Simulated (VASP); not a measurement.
# BW2 (I4/mcm) in VASP: notebook

The runs below take BW2 through single point, with PBEsol.

Program: VASP 6.6.1. These are calculated values, not measurements. Logs are shortened: lines on timing, memory, paths and dates and some standing lists are left out, and cuts for length are marked.

## Step 1: The cell of the first run

Symmetry: I4/mcm, No. 140, tetragonal system. The conventional cell has a = 5.612 Å, b = 5.612 Å, c = 4.561 Å, α = 90.00°, β = 90.00°, γ = 90.00°. B (site symmetry 422) has 2 B at 2.28 Å and 8 W at 2.38 Å within 3.0 Å. Within 3.1 Å of W (site symmetry m2m) lie 4 B at 2.38 Å and 11 W at 2.62 to 2.97 Å.

## Step 2: Single point, PBEsol (uniaxial strain along c: -4.0 %, then relaxed in part)

The input, INCAR:

```
ALGO = Fast ; EDIFF = 1E-6
ENCUT = 520 ; GGA = PS
ISIF = 2 ; ISMEAR = 0
LASPH = True ; LCHARG = False
LREAL = False ; LWAVE = False
NBANDS = 74 ; NELM = 100
PREC = Accurate ; SIGMA = 0.1
```

The input, KPOINTS:

```
k-points
0
Gamma
  6 6 8
```

The input, POSCAR:

```
BW2
1.0
    5.6115195152      0.0000000000      0.0000000000
    0.0000000000      5.6115195152      0.0000000000
    0.0000000000      0.0000000000      4.5606685922
B W
4 8
Direct
    0.0000000000      0.0000000000      0.2500000000
    0.0000000000      0.0000000000      0.7500000000
    0.5000000000      0.5000000000      0.7500000000
    0.5000000000      0.5000000000      0.2500000000
    0.1688910361      0.6688910361      0.0000000000
    0.3311089639      0.1688910361      0.0000000000
    0.3311089639      0.8311089639      0.5000000000
    0.1688910361      0.3311089639      0.5000000000
    0.6688910361      0.1688910361      0.5000000000
    0.8311089639      0.6688910361      0.5000000000
    0.8311089639      0.3311089639      0.0000000000
    0.6688910361      0.8311089639      0.0000000000
```

Potentials or basis: VASP PAW PBE potentials, release 64 (B, W_sv).

Launch:

```bash
$ cat potpaw_PBE.64/B/POTCAR potpaw_PBE.64/W_sv/POTCAR > POTCAR
$ mpirun -np 1 vasp_std > vasp.out
```

OUTCAR:

```text
EDIFF = 1E-6
   ENCUT = 520
   GGA = PS
   ISIF = 2
   ISMEAR = 0
   LASPH = True
   LREAL = False
   NELM = 100
   PREC = Accurate

 ion  position               nearest neighbor table
   1  0.000  0.000  0.250-   5 2.38   6 2.38   7 2.38   8 2.38   9 2.38  10 2.38  11 2.38  12 2.38

   2  0.000  0.000  0.750-   5 2.38   6 2.38   7 2.38   8 2.38   9 2.38  10 2.38  11 2.38  12 2.38

   3  0.500  0.500  0.750-   5 2.38   6 2.38   7 2.38   8 2.38   9 2.38  10 2.38  11 2.38  12 2.38
[... 5 lines left out ...]
   6  0.331  0.169  0.000-   1 2.38   2 2.38   3 2.38   4 2.38   8 2.62   8 2.62  12 2.68   5 2.95
                            11 2.95   5 2.95  11 2.95   7 2.97   9 2.97   9 2.97   7 2.97
   7  0.331  0.831  0.500-   1 2.38   2 2.38   3 2.38   4 2.38   5 2.62   5 2.62   9 2.68  10 2.95
                             8 2.95   8 2.95  10 2.95   6 2.97  12 2.97  12 2.97   6 2.97
   8  0.169  0.331  0.500-   1 2.38   2 2.38   3 2.38   4 2.38   6 2.62   6 2.62  10 2.68   7 2.95
                             9 2.95   7 2.95   9 2.95   5 2.97  11 2.97  11 2.97   5 2.97
   9  0.669  0.169  0.500-   1 2.38   2 2.38   3 2.38   4 2.38  11 2.62  11 2.62   7 2.68   8 2.95
                            10 2.95  10 2.95   8 2.95   6 2.97  12 2.97  12 2.97   6 2.97
  10  0.831  0.669  0.500-   1 2.38   2 2.38   3 2.38   4 2.38  12 2.62  12 2.62   8 2.68   7 2.95
                             9 2.95   9 2.95   7 2.95  11 2.97  11 2.97   5 2.97   5 2.97
  11  0.831  0.331  0.000-   1 2.38   2 2.38   3 2.38   4 2.38   9 2.62   9 2.62   5 2.68  12 2.95
                             6 2.95  12 2.95   6 2.95  10 2.97  10 2.97   8 2.97   8 2.97
  12  0.669  0.831  0.000-   1 2.38   2 2.38   3 2.38   4 2.38  10 2.62  10 2.62   6 2.68  11 2.95
                             5 2.95  11 2.95   5 2.95   9 2.97   7 2.97   9 2.97   7 2.97

  LATTYP: Found a simple tetragonal cell.
 ALAT       =     5.6115195152
 C/A-ratio  =     0.8127332677

  Lattice vectors:

 A1 = (   5.6115195152,   0.0000000000,   0.0000000000)
 A2 = (   0.0000000000,   5.6115195152,   0.0000000000)
 A3 = (   0.0000000000,   0.0000000000,   4.5606685922)

Analysis of symmetry for initial positions (statically):
=====================================================================
 Subroutine PRICEL returns following result:

  LATTYP: Found a body centered tetragonal cell.
 ALAT       =     5.6115195152
 C/A-ratio  =     0.8127332677

  Lattice vectors:

 A1 = (   2.8057597576,  -2.8057597576,  -2.2803342961)
 A2 = (  -2.8057597576,   2.8057597576,  -2.2803342961)
 A3 = (   2.8057597576,   2.8057597576,   2.2803342961)

   2 primitive cells build up your supercell.

 Routine SETGRP: Setting up the symmetry group for a
 simple tetragonal supercell.

 Subroutine GETGRP returns: Found 16 space group operations
 (whereof  8 operations were pure point group operations)
 out of a pool of 16 trial point group operations.

The static configuration has the point symmetry C_4h.
 The point group associated with its full space group is D_4h.

Analysis of symmetry for dynamics (positions and initial velocities):
=====================================================================
 Subroutine PRICEL returns following result:

  LATTYP: Found a body centered tetragonal cell.
 ALAT       =     5.6115195152
 C/A-ratio  =     0.8127332677

  Lattice vectors:

 A1 = (   2.8057597576,  -2.8057597576,  -2.2803342961)
 A2 = (  -2.8057597576,   2.8057597576,  -2.2803342961)
 A3 = (   2.8057597576,   2.8057597576,   2.2803342961)

   2 primitive cells build up your supercell.

 Routine SETGRP: Setting up the symmetry group for a
 simple tetragonal supercell.

 Subroutine GETGRP returns: Found 16 space group operations
 (whereof  8 operations were pure point group operations)
 out of a pool of 16 trial point group operations.

The dynamic configuration has the point symmetry C_4h.
 The point group associated with its full space group is D_4h.

 Subroutine INISYM returns: Found 16 space group operations
 (whereof  8 operations are pure point group operations),
 and found     2 'primitive' translations

----------------------------------------------------------------------------------------

                                     Primitive cell

[... 28 lines left out ...]

 KPOINTS: k-points

Automatic generation of k-mesh.
 Grid dimensions read from file:
 generate k-points for:    6    6    8

 Generating k-lattice:

  Cartesian coordinates                     Fractional coordinates (reciprocal lattice)
     0.029700809  0.000000000  0.000000000     0.166666667  0.000000000  0.000000000
     0.000000000  0.029700809  0.000000000     0.000000000  0.166666667  0.000000000
     0.000000000  0.000000000  0.027408262     0.000000000  0.000000000  0.125000000

  Length of vectors
     0.029700809  0.029700809  0.027408262

  Shift w.r.t. Gamma in fractional coordinates (k-lattice)
     0.000000000  0.000000000  0.000000000

 Subroutine IBZKPT returns following result:
 ===========================================

 Found     50 irreducible k-points:

 Following reciprocal coordinates:
            Coordinates               Weight
  0.000000  0.000000  0.000000      1.000000
  0.166667  0.000000  0.000000      4.000000
  0.333333  0.000000  0.000000      4.000000
  0.500000  0.000000  0.000000      2.000000
  0.166667  0.166667  0.000000      4.000000
  0.333333  0.166667  0.000000      8.000000
[... 16 lines left out ...]
  0.333333  0.000000  0.250000      8.000000
  0.500000  0.000000  0.250000      4.000000
 [... further k-points ...]
   k-points           NKPTS =     50   k-points in BZ     NKDIM =     50   number of bands    NBANDS=     74
   number of dos      NEDOS =    301   number of ions     NIONS =     12
   total plane-waves  NPLWV =  63504
   dimension x,y,z NGX =    42 NGY =   42 NGZ =   36
   dimension x,y,z NGXF=    84 NGYF=   84 NGZF=   72
   ions per type =               4   8
   NGX,Y,Z   is equivalent  to a cutoff of  12.44, 12.44, 13.12 a.u.
   NGXF,Y,Z  is equivalent  to a cutoff of  24.89, 24.89, 26.25 a.u.
 SYSTEM =  unknown system
   PREC   = accura    normal or accurate (medium, high low for compatibility)
   ISTART =      0    job   : 0-new  1-cont  2-samecut
   ICHARG =      2    charge: 1-file 2-atom 10-const
   ISPIN  =      1    spin polarized calculation?
   LNONCOLLINEAR =      F non collinear calculations
   LSORBIT =      F    spin-orbit coupling
   LASPH  =      T    aspherical Exc in radial PAW
   ENCUT  =  520.0 eV  38.22 Ry    6.18 a.u.  10.43 10.43  8.48*2*pi/ulx,y,z
   NELM   =    100;   NELMIN=  2; NELMDL= -5     # of ELM steps
   EDIFF  = 0.1E-05   stopping-criterion for ELM
   LREAL  =      F    real-space projection
   EDIFFG = 0.1E-04   stopping-criterion for IOM
   NSW    =      0    number of steps for IOM
   IBRION =     -1    ionic relax: 0-MD 1-quasi-New 2-CG
   NFREE  =      0    steps in history (QN), initial steepest desc. (CG)
   ISIF   =      2    stress and relaxation
   ISYM   =      2    0-nonsym 1-usesym 2-fastsym
   POTIM  = 0.5000    time-step for ionic-motion
   TEBEG  =    0.0;   TEEND  =   0.0 temperature during run
   PSTRESS=    0.0 pullay stress
   NELECT =     124.0000    total number of electrons
   NUPDOWN=      -1.0000    fix difference up-down
   EMIN   =  10.00;   EMAX   =-10.00  energy-range for DOS
   EFERMI =   0.00;   METHOD = LEGACY
   ISMEAR =     0;   SIGMA  =   0.10  broadening in eV -4-tet -1-fermi 0-gaus
   EFERMI_NEDOS =   21; number of points for ismear=-14 and -15
   IALGO  =     68    algorithm
   IMIX   =      4    mixing-type and parameters
     AMIX     =   0.40;   BMIX     =  1.00
     AMIX_MAG =   1.60;   BMIX_MAG =  1.00
  volume/ion in A,a.u.               =      11.97        80.76
  Fermi-wavevector in a.u.,A,eV,Ry     =   1.558902  2.945898 33.064558  2.430176
  Thomas-Fermi vector in A             =   2.662339
   LORBIT       =      0    0 simple, 1 ext, 2 COOP (PROOUT), +10 PAW based schemes
   GGA     = PS    functional components
   LHFCALC =     F    Hartree Fock is set to
   AEXX    =    0.0000 exact exchange contribution
   IVDW    =     0    specifies the selected vdW correction
   LEPSILON=     F    determine dielectric tensor
   LRPA    =     F    only Hartree local field effects (RPA)
 non-spin polarized calculation
 RMM-DIIS sequential band-by-band and
 Gauss-broadening in eV      SIGMA  =   0.10
  energy-cutoff  :      520.00
  volume of cell :      143.61
 maximum number of plane-waves:      3892
 NGX is ok and might be reduce to    42
   NGX = 21   NGY = 21   NGZ = 17

 number of electron     123.9999977 magnetization

 Free energy of the ion-electron system (eV)
  ---------------------------------------------------
  ext. energy  EPLUGINS =         0.00000000
  ---------------------------------------------------
  free energy    TOTEN  =      -141.86092614 eV

  energy without entropy =     -141.82809790  energy(sigma->0) =     -141.84451202

 E-fermi :  11.6792     XC(G=0): -13.9057

 val. band max:       11.6759954250   @ k =   0.0000   0.0000   0.2500
 cond. band min:      11.6848205174   @ k =   0.1667   0.0000   0.2500
 fundamental gap:      0.0088250924
 Fermi energy:        11.6792082800

 k-point     1 :       0.0000    0.0000    0.0000
  band No.  band energies     occupation
      1     -62.4071      2.00000
      2     -62.3232      2.00000
      3     -62.3232      2.00000
      4     -62.3157      2.00000
      5     -62.2595      2.00000
      6     -62.2557      2.00000
[... 1837 lines left out ...]
     73      14.5261      0.00000
     74      14.6473      0.00000

 [... further k-points ...]
[... 5 lines left out ...]
  --------------------------------------------------------------------------------------
  -------------------------------------------------------------------------------------
  Total        0.7214401      0.7214401     15.9760813      0.0000000      0.0000000      0.0000000
  in kB        8.0486189      8.0486189    178.2343363      0.0000000      0.0000000      0.0000000
  external PRESSURE =      64.7771914 kB  Pullay stress =       0.0000000 kB

 VOLUME and BASIS-vectors are now :
 -----------------------------------------------------------------------------
  energy-cutoff  :      520.00
  volume of cell :      143.61
      direct lattice vectors                 reciprocal lattice vectors
     5.611519515  0.000000000  0.000000000     0.178204851  0.000000000  0.000000000
     0.000000000  5.611519515  0.000000000     0.000000000  0.178204851  0.000000000
     0.000000000  0.000000000  4.560668592     0.000000000  0.000000000  0.219266097

 POSITION                                       TOTAL-FORCE (eV/Angst)
 -----------------------------------------------------------------------------------
      0.00000      0.00000      1.14017        -0.000000     -0.000000      0.000000
      0.00000      0.00000      3.42050        -0.000000     -0.000000      0.000000
      2.80576      2.80576      3.42050        -0.000000     -0.000000      0.000000
      2.80576      2.80576      1.14017        -0.000000     -0.000000      0.000000
      0.94774      3.75350      0.00000         0.002162      0.002162      0.000000
      1.85802      0.94774      0.00000        -0.002162      0.002162     -0.000000
      1.85802      4.66378      2.28033        -0.002162     -0.002162      0.000000
      0.94774      1.85802      2.28033         0.002162     -0.002162      0.000000
      3.75350      0.94774      2.28033         0.002162      0.002162      0.000000
      4.66378      3.75350      2.28033        -0.002162      0.002162     -0.000000
      4.66378      1.85802      0.00000        -0.002162     -0.002162      0.000000
      3.75350      4.66378      0.00000         0.002162     -0.002162      0.000000
 -----------------------------------------------------------------------------------
    total drift:                                0.000000      0.000000      0.000000

  FREE ENERGIE OF THE ION-ELECTRON SYSTEM (eV)
  ---------------------------------------------------
  free  energy   TOTEN  =      -141.8609261399 eV

  energy  without entropy=     -141.8280979036  energy(sigma->0) =     -141.84451202
```

Run time: 4.5 min. Hardware: 1 thread of Intel Xeon 6975P-C (Granite Rapids), shared host; peak memory 0.49 GiB.

Results:

| Quantity | Value |
| --- | --- |
| Free energy | -141.8609 eV |
| Pressure | 6.5 GPa |
| Largest force | 0.003 eV/Å |
| Band gap on the k mesh | zero (band 62 reaches 12.02 eV, above the bottom of band 63 at 10.96 eV) |

Forces on the atoms (eV/Å):
```
B    0.000  0.000  0.000
B    0.000  0.000  0.000
B    0.000  0.000  0.000
B    0.000  0.000  0.000
W    0.002  0.002  0.000
W   -0.002  0.002  0.000
W   -0.002 -0.002  0.000
W    0.002 -0.002  0.000
W    0.002  0.002  0.000
W   -0.002  0.002  0.000
W   -0.002 -0.002  0.000
W    0.002 -0.002  0.000
```

Stress tensor (GPa, compression positive):
```
 0.80  0.00  0.00
 0.00  0.80  0.00
 0.00  0.00 17.82
```

Caveat: the cell differs from its parent crystal (uniaxial strain along c: -4.0 %, then relaxed in part); the PAW data sets were made with another functional, which shifts forces and pressure a little; spin-orbit coupling is left out, which moves the levels of the heavy elements.

## Step 3: Single point, PBEsol (uniaxial strain along c: -2.0 %)

The input, INCAR:

```
PREC = Accurate
ENCUT = 520
EDIFF = 1E-6
ISMEAR = 0
SIGMA = 0.1
LREAL = False
LASPH = True
NELM = 60
ALGO = Fast
ISIF = 2
LWAVE = False
LCHARG = False
GGA = PS
NBANDS = 74
```

The input, KPOINTS:

```
Automatic mesh
0
Gamma
  6 6 8
```

The input, POSCAR:

```
BW2
1.0
    5.5639262682      0.0000000000      0.0000000000
    0.0000000000      5.5639262682      0.0000000000
    0.0000000000      0.0000000000      4.6556825212
B W
4 8
Direct
    0.0000000000      0.0000000000      0.2500000000
    0.0000000000      0.0000000000      0.7500000000
    0.5000000000      0.5000000000      0.7500000000
    0.5000000000      0.5000000000      0.2500000000
    0.1699262554      0.6699262554      0.0000000000
    0.3300737446      0.1699262554      0.0000000000
    0.3300737446      0.8300737446      0.5000000000
    0.1699262554      0.3300737446      0.5000000000
    0.6699262554      0.1699262554      0.5000000000
    0.8300737446      0.6699262554      0.5000000000
    0.8300737446      0.3300737446      0.0000000000
    0.6699262554      0.8300737446      0.0000000000
```

Potentials or basis: VASP PAW PBE potentials, release 64 (B, W_sv).

Launch:

```bash
$ cat potpaw_PBE.64/B/POTCAR potpaw_PBE.64/W_sv/POTCAR > POTCAR
$ mpirun -np 1 vasp_std > vasp.out
```

Wall time 4.8 min (1 thread of Intel Xeon 6975P-C (Granite Rapids), shared host); peak memory 0.48 GiB.

The run converged. Its results:

```
Free energy            : -142.0923 eV
Pressure               : 4.8 GPa
Largest force          : 0.092 eV/Å
Band gap on the k mesh : zero (band 62 reaches 11.99 eV, above the bottom of band 63 at 10.91 eV)
```

Forces in eV/Å, atoms in the order of the input:
```
B    0.000  0.000  0.000
B    0.000  0.000  0.000
B    0.000  0.000  0.000
B    0.000  0.000  0.000
W   -0.065 -0.065  0.000
W    0.065 -0.065  0.000
W    0.065  0.065  0.000
W   -0.065  0.065  0.000
W   -0.065 -0.065  0.000
W    0.065 -0.065  0.000
W    0.065  0.065  0.000
W   -0.065  0.065  0.000
```

Stress tensor (GPa, compression positive):
```
 2.12  0.00  0.00
 0.00  2.12  0.00
 0.00  0.00 10.06
```

Levels at points of the mesh, in eV from the Fermi level:
| k point | band 59 | band 60 | band 61 | band 62 | band 63 | band 64 | band 65 | band 66 |
| --- | --- | --- | --- | --- | --- | --- | --- | --- |
| (0.00, 0.00, 0.00) | -1.33 | -1.23 | -1.18 | 0.11 | 0.12 | 0.12 | 0.14 | 0.64 |
| (0.50, 0.00, 0.00) | -0.88 | -0.88 | -0.30 | -0.30 | 0.04 | 0.04 | 0.19 | 0.19 |
| (0.50, 0.50, 0.00) | -0.66 | -0.66 | -0.43 | -0.43 | 0.27 | 0.27 | 0.36 | 0.36 |
| (0.00, 0.00, 0.50) | -1.53 | -1.53 | -0.20 | -0.20 | -0.20 | -0.20 | 0.19 | 0.19 |
| (0.50, 0.00, 0.50) | -1.74 | -1.74 | 0.31 | 0.31 | 0.31 | 0.31 | 2.00 | 2.00 |
| (0.50, 0.50, 0.50) | -2.16 | -2.16 | 0.06 | 0.06 | 0.06 | 0.06 | 1.55 | 1.55 |

Caveat: the cell differs from its parent crystal (uniaxial strain along c: -2.0 %); the PAW data sets were made with another functional, which shifts forces and pressure a little; spin-orbit coupling is left out, which moves the levels of the heavy elements.
